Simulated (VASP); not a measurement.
# HoHg (Pm-3m) in VASP: further runs

The runs below take HoHg through band structure, density of states, with PBE+U, BLYP+D3(BJ), rev-vdW-DF2+U.

All numbers are computed with VASP 6.6.1; they aren't measurements. Logs are shortened: lines on timing, memory, paths and dates and some standing lists are left out, and cuts for length are marked.

## (1) The structure

The structure is cubic, space group Pm-3m (No. 221). Conventional cell: a = 3.646 Å, b = 3.646 Å, c = 3.646 Å, α = 90.00°, β = 90.00°, γ = 90.00°. Hg (site symmetry m-3m) is surrounded by 8 Ho at 3.16 Å. Ho (site symmetry m-3m) has 8 Hg at 3.16 Å as nearest neighbours.

## (2) Band structure, PBE+U, collinear spin, ferromagnetic start (cell strained at random at fixed volume)

Input file run.py:

```python
from ase.calculators.vasp import Vasp
from ase.dft.bandgap import bandgap
from ase.io import read

atoms = read('POSCAR')
atoms.set_initial_magnetic_moments([0.0, 4.0])
calc = Vasp(
    directory='calc',
    xc='lda',
    pp='PBE',
    setups='recommended',
    prec='Accurate',
    encut=520,
    ediff=1e-07,
    ismear=0,
    sigma=0.1,
    lreal=False,
    lasph=True,
    nelm=150,
    algo='Normal',
    isif=2,
    lwave=False,
    lcharg=True,
    ispin=2,
    lorbit=11,
    lmaxmix=6,
    ldautype=2,
    ldauprint=1,
    ldau_luj={'Ho': {'L': 3, 'U': 4, 'J': 0}},
    kpts=[7, 7, 7],
    gamma=True,
    nbands=22,
)
atoms.calc = calc

print('energy (eV):', atoms.get_potential_energy())
print('free energy (eV):', atoms.get_potential_energy(force_consistent=True))
efermi = calc.get_fermi_level()
print('Fermi level (eV):', efermi)
path = atoms.cell.bandpath(npoints=40, eps=1e-4)
print('path:', path.path)
calc.set(kpts=path.kpts, reciprocal=True, icharg=11, isym=0, lcharg=False)
calc.calculate(atoms)
print('gap on the path (eV):', bandgap(calc, efermi=efermi)[0])
print('direct gap on the path (eV):', bandgap(calc, efermi=efermi, direct=True)[0])
```

Input file POSCAR:

```
HoHg
1.0
    3.7251800000     -0.0298770000     -0.0440970000
   -0.0298770000      3.6191910000     -0.0709260000
   -0.0440970000     -0.0709260000      3.5971010000
Hg Ho
1 1
Direct
    0.0000000000      0.0000000000      0.0000000000
    0.5000000000      0.5000000000      0.5000000000
```

Potentials or basis: VASP PAW PBE potentials, release 64 (Hg, Ho_3), 4f in core.

On the command line:

```
$ python run.py
```

Standard output:

```text
<dir> UserWarning: XC is set to LDA, but PP is set to PBE.
 Please check that this is really what you intended!

  warnings.warn("XC is set to LDA, but PP is set to "
energy (eV): -5.63996564
free energy (eV): -5.64423041
Fermi level (eV): 4.06067199
path: XGY,LGZ,NGM,RG
gap on the path (eV): 0.0
direct gap on the path (eV): 0.0
```

OUTCAR:

```text
ENCUT = 520.000000
   EDIFF = 1.00e-07
   PREC = Accurate
   ICHARG = 11
   ISIF = 2
   ISMEAR = 0
   ISPIN = 2
   ISYM = 0
   LORBIT = 11
   NELM = 150
   LASPH = .TRUE.
   LREAL = .FALSE.

 ion  position               nearest neighbor table
   1  0.000  0.000  0.000-   2 3.08   2 3.08   2 3.16   2 3.16   2 3.19   2 3.19   2 3.21   2 3.21

   2  0.500  0.500  0.500-   1 3.08   1 3.08   1 3.16   1 3.16   1 3.19   1 3.19   1 3.21   1 3.21

IMPORTANT INFORMATION: All symmetrisations will be switched off!
NOSYMM: (Re-)initialisation of all symmetry stuff for point group C_1.

----------------------------------------------------------------------------------------

                                     Primitive cell

  volume of cell :      48.4674

  direct lattice vectors                    reciprocal lattice vectors
     3.725180000 -0.029877000 -0.044097000     0.268501202  0.002281908  0.003336560
    -0.029877000  3.619191000 -0.070926000     0.002281908  0.276431044  0.005478515
    -0.044097000 -0.070926000  3.597101000     0.003336560  0.005478515  0.278150572

  length of vectors
     3.725560792  3.620009203  3.598070406     0.268531628  0.276494744  0.278224527

  position of ions in fractional coordinates (direct lattice)
     0.000000000  0.000000000  0.000000000
     0.500000000  0.500000000  0.500000000

  ion indices of the primitive-cell ions
   primitive index   ion index
                 1           1
                 2           2

----------------------------------------------------------------------------------------

 KPOINTS: KPOINTS created by Atomic Simulation Env

Read explicit list of k-points.

 Found     40 k-points:

 Following reciprocal coordinates:
            Coordinates               Weight
  0.500000  0.000000  0.000000      0.025000
  0.333333  0.000000  0.000000      0.025000
  0.166667  0.000000  0.000000      0.025000
  0.000000  0.000000  0.000000      0.025000
  0.000000 -0.125000  0.000000      0.025000
  0.000000 -0.250000  0.000000      0.025000
[... 16 lines left out ...]
  0.357143  0.357143 -0.357143      0.025000
  0.285714  0.285714 -0.285714      0.025000
 [... further k-points ...]
   k-points           NKPTS =     40   k-points in BZ     NKDIM =     40   number of bands    NBANDS=     22
   number of dos      NEDOS =    301   number of ions     NIONS =      2
   total plane-waves  NPLWV =  21952
   dimension x,y,z NGX =    28 NGY =   28 NGZ =   28
   dimension x,y,z NGXF=    56 NGYF=   56 NGZF=   56
   ions per type =               1   1
   NGX,Y,Z   is equivalent  to a cutoff of  12.49, 12.86, 12.94 a.u.
   NGXF,Y,Z  is equivalent  to a cutoff of  24.99, 25.72, 25.87 a.u.
 SYSTEM =  unknown system
   PREC   = accura    normal or accurate (medium, high low for compatibility)
   ISTART =      0    job   : 0-new  1-cont  2-samecut
   ICHARG =     11    charge: 1-file 2-atom 10-const
   ISPIN  =      2    spin polarized calculation?
   LNONCOLLINEAR =      F non collinear calculations
   LSORBIT =      F    spin-orbit coupling
[... 37 lines left out ...]
   LRPA    =     F    only Hartree local field effects (RPA)
 spin polarized calculation
 Gauss-broadening in eV      SIGMA  =   0.10
  energy-cutoff  :      520.00
  volume of cell :       48.47
 maximum number of plane-waves:      1316
 NGX is ok and might be reduce to    28

atom =   2  type =  2  l = 3

 onsite density matrix

spin component  1

  0.0000  0.0000  0.0000  0.0000  0.0000  0.0000  0.0000
  0.0000  0.0000  0.0000  0.0000  0.0000  0.0000  0.0000
  0.0000  0.0000  0.0000  0.0000  0.0000  0.0000  0.0000
  0.0000  0.0000  0.0000  0.0000  0.0000  0.0000  0.0000
  0.0000  0.0000  0.0000  0.0000  0.0000  0.0000  0.0000
  0.0000  0.0000  0.0000  0.0000  0.0000  0.0000  0.0000
  0.0000  0.0000  0.0000  0.0000  0.0000  0.0000  0.0000

spin component  2

  0.0000  0.0000  0.0000  0.0000  0.0000  0.0000  0.0000
  0.0000  0.0000  0.0000  0.0000  0.0000  0.0000  0.0000
  0.0000  0.0000  0.0000  0.0000  0.0000  0.0000  0.0000
  0.0000  0.0000  0.0000  0.0000  0.0000  0.0000  0.0000
  0.0000  0.0000  0.0000  0.0000  0.0000  0.0000  0.0000
  0.0000  0.0000  0.0000  0.0000  0.0000  0.0000  0.0000
  0.0000  0.0000  0.0000  0.0000  0.0000  0.0000  0.0000

 occupancies and eigenvectors

  o = -0.0000  v =  0.0000  0.0000  0.0000  0.0000  0.0000  0.0000  0.0000  0.3717  0.6015  0.0000  0.0000 -0.3717  0.0000 -0.6015      0.0000  0.0000  0.0000  0.0000  0.0000  0.0000  0.0000  0.0000  0.0000  0.0000  0.0000  0.0000  0.0000  0.0000
  o = -0.0000  v =  0.0000  0.0000  0.0000  0.0000  0.0000  0.0000  0.0000  0.6015 -0.3717  0.0000  0.0000  0.6015  0.0000 -0.3717      0.0000  0.0000  0.0000  0.0000  0.0000  0.0000  0.0000  0.0000  0.0000  0.0000  0.0000  0.0000  0.0000  0.0000
  o =  0.0000  v =  0.0000  0.0000  1.0000  0.0000  0.0000  0.0000  0.0000  0.0000  0.0000  0.0000  0.0000  0.0000  0.0000  0.0000      0.0000  0.0000  0.0000  0.0000  0.0000  0.0000  0.0000  0.0000  0.0000  0.0000  0.0000  0.0000  0.0000  0.0000
  o =  0.0000  v =  0.0000  0.0000  0.0000  1.0000  0.0000  0.0000  0.0000  0.0000  0.0000  0.0000  0.0000  0.0000  0.0000  0.0000      0.0000  0.0000  0.0000  0.0000  0.0000  0.0000  0.0000  0.0000  0.0000  0.0000  0.0000  0.0000  0.0000  0.0000
  o =  0.0000  v =  0.0000  0.0000  0.0000  0.0000  1.0000  0.0000  0.0000  0.0000  0.0000  0.0000  0.0000  0.0000  0.0000  0.0000      0.0000  0.0000  0.0000  0.0000  0.0000  0.0000  0.0000  0.0000  0.0000  0.0000  0.0000  0.0000  0.0000  0.0000
  o =  0.0000  v =  0.0000  0.0000  0.0000  0.0000  0.0000  1.0000  0.0000  0.0000  0.0000  0.0000  0.0000  0.0000  0.0000  0.0000      0.0000  0.0000  0.0000  0.0000  0.0000  0.0000  0.0000  0.0000  0.0000  0.0000  0.0000  0.0000  0.0000  0.0000
  o =  0.0000  v =  0.0000  0.0000  0.0000  0.0000  0.0000  0.0000  1.0000  0.0000  0.0000  0.0000  0.0000  0.0000  0.0000  0.0000      0.0000  0.0000  0.0000  0.0000  0.0000  0.0000  0.0000  0.0000  0.0000  0.0000  0.0000  0.0000  0.0000  0.0000
  o =  0.0000  v =  1.0000  0.0000  0.0000  0.0000  0.0000  0.0000  0.0000  0.0000  0.0000  0.0000  0.0000  0.0000  0.0000  0.0000      0.0000  0.0000  0.0000  0.0000  0.0000  0.0000  0.0000  0.0000  0.0000  0.0000  0.0000  0.0000  0.0000  0.0000
  o =  0.0000  v =  0.0000  1.0000  0.0000  0.0000  0.0000  0.0000  0.0000  0.0000  0.0000  0.0000  0.0000  0.0000  0.0000  0.0000      0.0000  0.0000  0.0000  0.0000  0.0000  0.0000  0.0000  0.0000  0.0000  0.0000  0.0000  0.0000  0.0000  0.0000
  o =  0.0000  v =  0.0000  0.0000  0.0000  0.0000  0.0000  0.0000  0.0000  0.0000  0.0000  0.0000 -1.0000  0.0000  0.0000  0.0000      0.0000  0.0000  0.0000  0.0000  0.0000  0.0000  0.0000  0.0000  0.0000  0.0000  0.0000  0.0000  0.0000  0.0000
  o =  0.0000  v =  0.0000  0.0000  0.0000  0.0000  0.0000  0.0000  0.0000  0.0000  0.0000  0.0000  0.0000  0.0000  1.0000  0.0000      0.0000  0.0000  0.0000  0.0000  0.0000  0.0000  0.0000  0.0000  0.0000  0.0000  0.0000  0.0000  0.0000  0.0000
  o =  0.0000  v =  0.0000  0.0000  0.0000  0.0000  0.0000  0.0000  0.0000  0.0000  0.0000 -1.0000  0.0000  0.0000  0.0000  0.0000      0.0000  0.0000  0.0000  0.0000  0.0000  0.0000  0.0000  0.0000  0.0000  0.0000  0.0000  0.0000  0.0000  0.0000
  o =  0.0000  v =  0.0000  0.0000  0.0000  0.0000  0.0000  0.0000  0.0000  0.6015 -0.3717  0.0000  0.0000 -0.6015  0.0000  0.3717      0.0000  0.0000  0.0000  0.0000  0.0000  0.0000  0.0000  0.0000  0.0000  0.0000  0.0000  0.0000  0.0000  0.0000
  o =  0.0000  v =  0.0000  0.0000  0.0000  0.0000  0.0000  0.0000  0.0000  0.3717  0.6015  0.0000  0.0000  0.3717  0.0000  0.6015      0.0000  0.0000  0.0000  0.0000  0.0000  0.0000  0.0000  0.0000  0.0000  0.0000  0.0000  0.0000  0.0000  0.0000

 number of electron      21.0000000 magnetization       0.0000245

 Free energy of the ion-electron system (eV)
  ---------------------------------------------------
  ext. energy  EPLUGINS =         0.00000000
  ---------------------------------------------------
  free energy    TOTEN  =        -5.92492941 eV

  energy without entropy =       -5.89298117  energy(sigma->0) =       -5.90895529

 E-fermi :   4.2460     XC(G=0): -10.8921

 val. band max:        4.2405578479   @ k =   0.2143   0.2143  -0.2143
 cond. band min:       4.2612640302   @ k =   0.1429   0.1429  -0.1429
 fundamental gap:      0.0207061824
 Fermi energy:         4.2460041701

 spin component 1

 k-point     1 :       0.5000    0.0000    0.0000
  band No.  band energies     occupation
      1     -20.6486      1.00000
      2     -20.3833      1.00000
      3     -20.3675      1.00000
      4      -3.6971      1.00000
      5      -3.4766      1.00000
      6      -3.3274      1.00000
[... 1193 lines left out ...]
     21      18.5844      0.00000
     22      19.2506      0.00000

 [... further k-points ...]
[... 5 lines left out ...]
  --------------------------------------------------------------------------------------
  -------------------------------------------------------------------------------------
  Total       -0.9123272     -1.5258943     -1.0562560      0.9993812      0.5271806      0.6490438
  in kB      -30.1585996    -50.4411504    -34.9164193     33.0363247     17.4268939     21.4552959
  external PRESSURE =     -38.5053898 kB  Pullay stress =       0.0000000 kB

 VOLUME and BASIS-vectors are now :
 -----------------------------------------------------------------------------
  energy-cutoff  :      520.00
  volume of cell :       48.47
      direct lattice vectors                 reciprocal lattice vectors
     3.725180000 -0.029877000 -0.044097000     0.268501202  0.002281908  0.003336560
    -0.029877000  3.619191000 -0.070926000     0.002281908  0.276431044  0.005478515
    -0.044097000 -0.070926000  3.597101000     0.003336560  0.005478515  0.278150572

 POSITION                                       TOTAL-FORCE (eV/Angst)
 -----------------------------------------------------------------------------------
      0.00000      0.00000      0.00000         0.000003      0.000002      0.000001
      1.82560      1.75919      1.74104        -0.000003     -0.000002     -0.000001
 -----------------------------------------------------------------------------------
    total drift:                               -0.000000     -0.000003     -0.000001

  FREE ENERGIE OF THE ION-ELECTRON SYSTEM (eV)
  ---------------------------------------------------
  free  energy   TOTEN  =        -5.9249294060 eV

  energy  without entropy=       -5.8929811720  energy(sigma->0) =       -5.90895529

 total charge

# of ion       s       p       d       tot
------------------------------------------
    1        0.866   0.406   9.205  10.477
    2        0.402   6.546   1.251   8.198
--------------------------------------------------
tot          1.268   6.952  10.456  18.675

 magnetization (x)

# of ion       s       p       d       tot
------------------------------------------
    1       -0.000   0.000   0.000   0.000
    2        0.000   0.000   0.000   0.000
--------------------------------------------------
tot          0.000   0.000   0.000   0.000
```

INCAR:

```text
ENCUT = 520.000000
SIGMA = 0.100000
EDIFF = 1.00e-07
ALGO = Normal
PREC = Accurate
ICHARG = 11
ISIF = 2
ISMEAR = 0
ISPIN = 2
ISYM = 0
LDAUPRINT = 1
LDAUTYPE = 2
LMAXMIX = 6
LORBIT = 11
NBANDS = 22
NELM = 150
LASPH = .TRUE.
LCHARG = .FALSE.
LWAVE = .FALSE.
LREAL = .FALSE.
LDAU = .TRUE.
LDAUL = -1 3
LDAUU = 0.000 4.000
LDAUJ = 0.000 0.000
MAGMOM = 1*0.0000 1*4.0000
```

Wall time 5.9 min (1 thread of Intel Xeon Platinum 8488C (Sapphire Rapids), shared host); peak memory 0.21 GiB.

What came out:

```
Band gap along the path : none (metal or under the smearing width)
Net moment              : 0.00 μB per cell
```

Levels at the corners of the path, in eV from the Fermi level:
Spin up:
| point | band 7 | band 8 | band 9 | band 10 | band 11 | band 12 | band 13 | band 14 |
| --- | --- | --- | --- | --- | --- | --- | --- | --- |
| X | -7.35 | -7.18 | -5.19 | -4.12 | -0.09 | 1.12 | 1.43 | 4.08 |
| Γ | -7.37 | -7.25 | -7.23 | 0.24 | 0.32 | 4.21 | 4.22 | 4.26 |
| Y | -7.36 | -7.21 | -4.95 | -4.00 | -0.01 | 0.81 | 1.34 | 3.95 |
| L | -7.51 | -6.88 | -4.71 | -0.65 | -0.45 | 0.30 | 3.19 | 3.34 |
| Γ | -7.37 | -7.25 | -7.23 | 0.24 | 0.32 | 4.21 | 4.22 | 4.26 |
| Z | -7.57 | -6.82 | -4.49 | -0.61 | -0.20 | 0.63 | 2.96 | 3.14 |
| N | -6.87 | -6.81 | -2.19 | -2.18 | -2.01 | -1.83 | 5.37 | 5.51 |
| Γ | -7.37 | -7.25 | -7.23 | 0.24 | 0.32 | 4.21 | 4.22 | 4.26 |
| M | -7.38 | -7.22 | -4.89 | -3.98 | 0.01 | 0.82 | 1.25 | 3.92 |
| R | -7.52 | -6.87 | -4.67 | -0.67 | -0.38 | 0.36 | 3.13 | 3.31 |
| Γ | -7.37 | -7.25 | -7.23 | 0.24 | 0.32 | 4.21 | 4.22 | 4.26 |
Spin down:
| point | band 7 | band 8 | band 9 | band 10 | band 11 | band 12 | band 13 | band 14 |
| --- | --- | --- | --- | --- | --- | --- | --- | --- |
| X | -7.35 | -7.18 | -5.19 | -4.12 | -0.09 | 1.12 | 1.43 | 4.08 |
| Γ | -7.37 | -7.25 | -7.23 | 0.24 | 0.32 | 4.21 | 4.22 | 4.26 |
| Y | -7.36 | -7.21 | -4.95 | -4.00 | -0.01 | 0.81 | 1.34 | 3.95 |
| L | -7.51 | -6.88 | -4.71 | -0.65 | -0.45 | 0.30 | 3.19 | 3.34 |
| Γ | -7.37 | -7.25 | -7.23 | 0.24 | 0.32 | 4.21 | 4.22 | 4.26 |
| Z | -7.57 | -6.82 | -4.49 | -0.61 | -0.20 | 0.63 | 2.96 | 3.14 |
| N | -6.87 | -6.81 | -2.19 | -2.18 | -2.01 | -1.83 | 5.37 | 5.51 |
| Γ | -7.37 | -7.25 | -7.23 | 0.24 | 0.32 | 4.21 | 4.22 | 4.26 |
| M | -7.38 | -7.22 | -4.89 | -3.98 | 0.01 | 0.82 | 1.25 | 3.92 |
| R | -7.52 | -6.87 | -4.67 | -0.67 | -0.38 | 0.36 | 3.13 | 3.31 |
| Γ | -7.37 | -7.25 | -7.23 | 0.24 | 0.32 | 4.21 | 4.22 | 4.26 |

Caveat: ASE's xc='lda' writes no GGA tag, so the PBE potentials set the functional and the run is PBE; the log is that of the step along the path at fixed density, whose energy, stress, charges and moments have no meaning; the magnetic or orbital state may not be the lowest; U is put on an f shell that these potentials keep in the core, so it has next to no effect; spin-orbit coupling is left out, which moves the levels of the heavy elements; the 4f electrons are frozen in the core as for a trivalent ion, so they carry no moment and show no levels. The state reached can hang on the start; a lower one may exist.

[end of part 1 of 2]
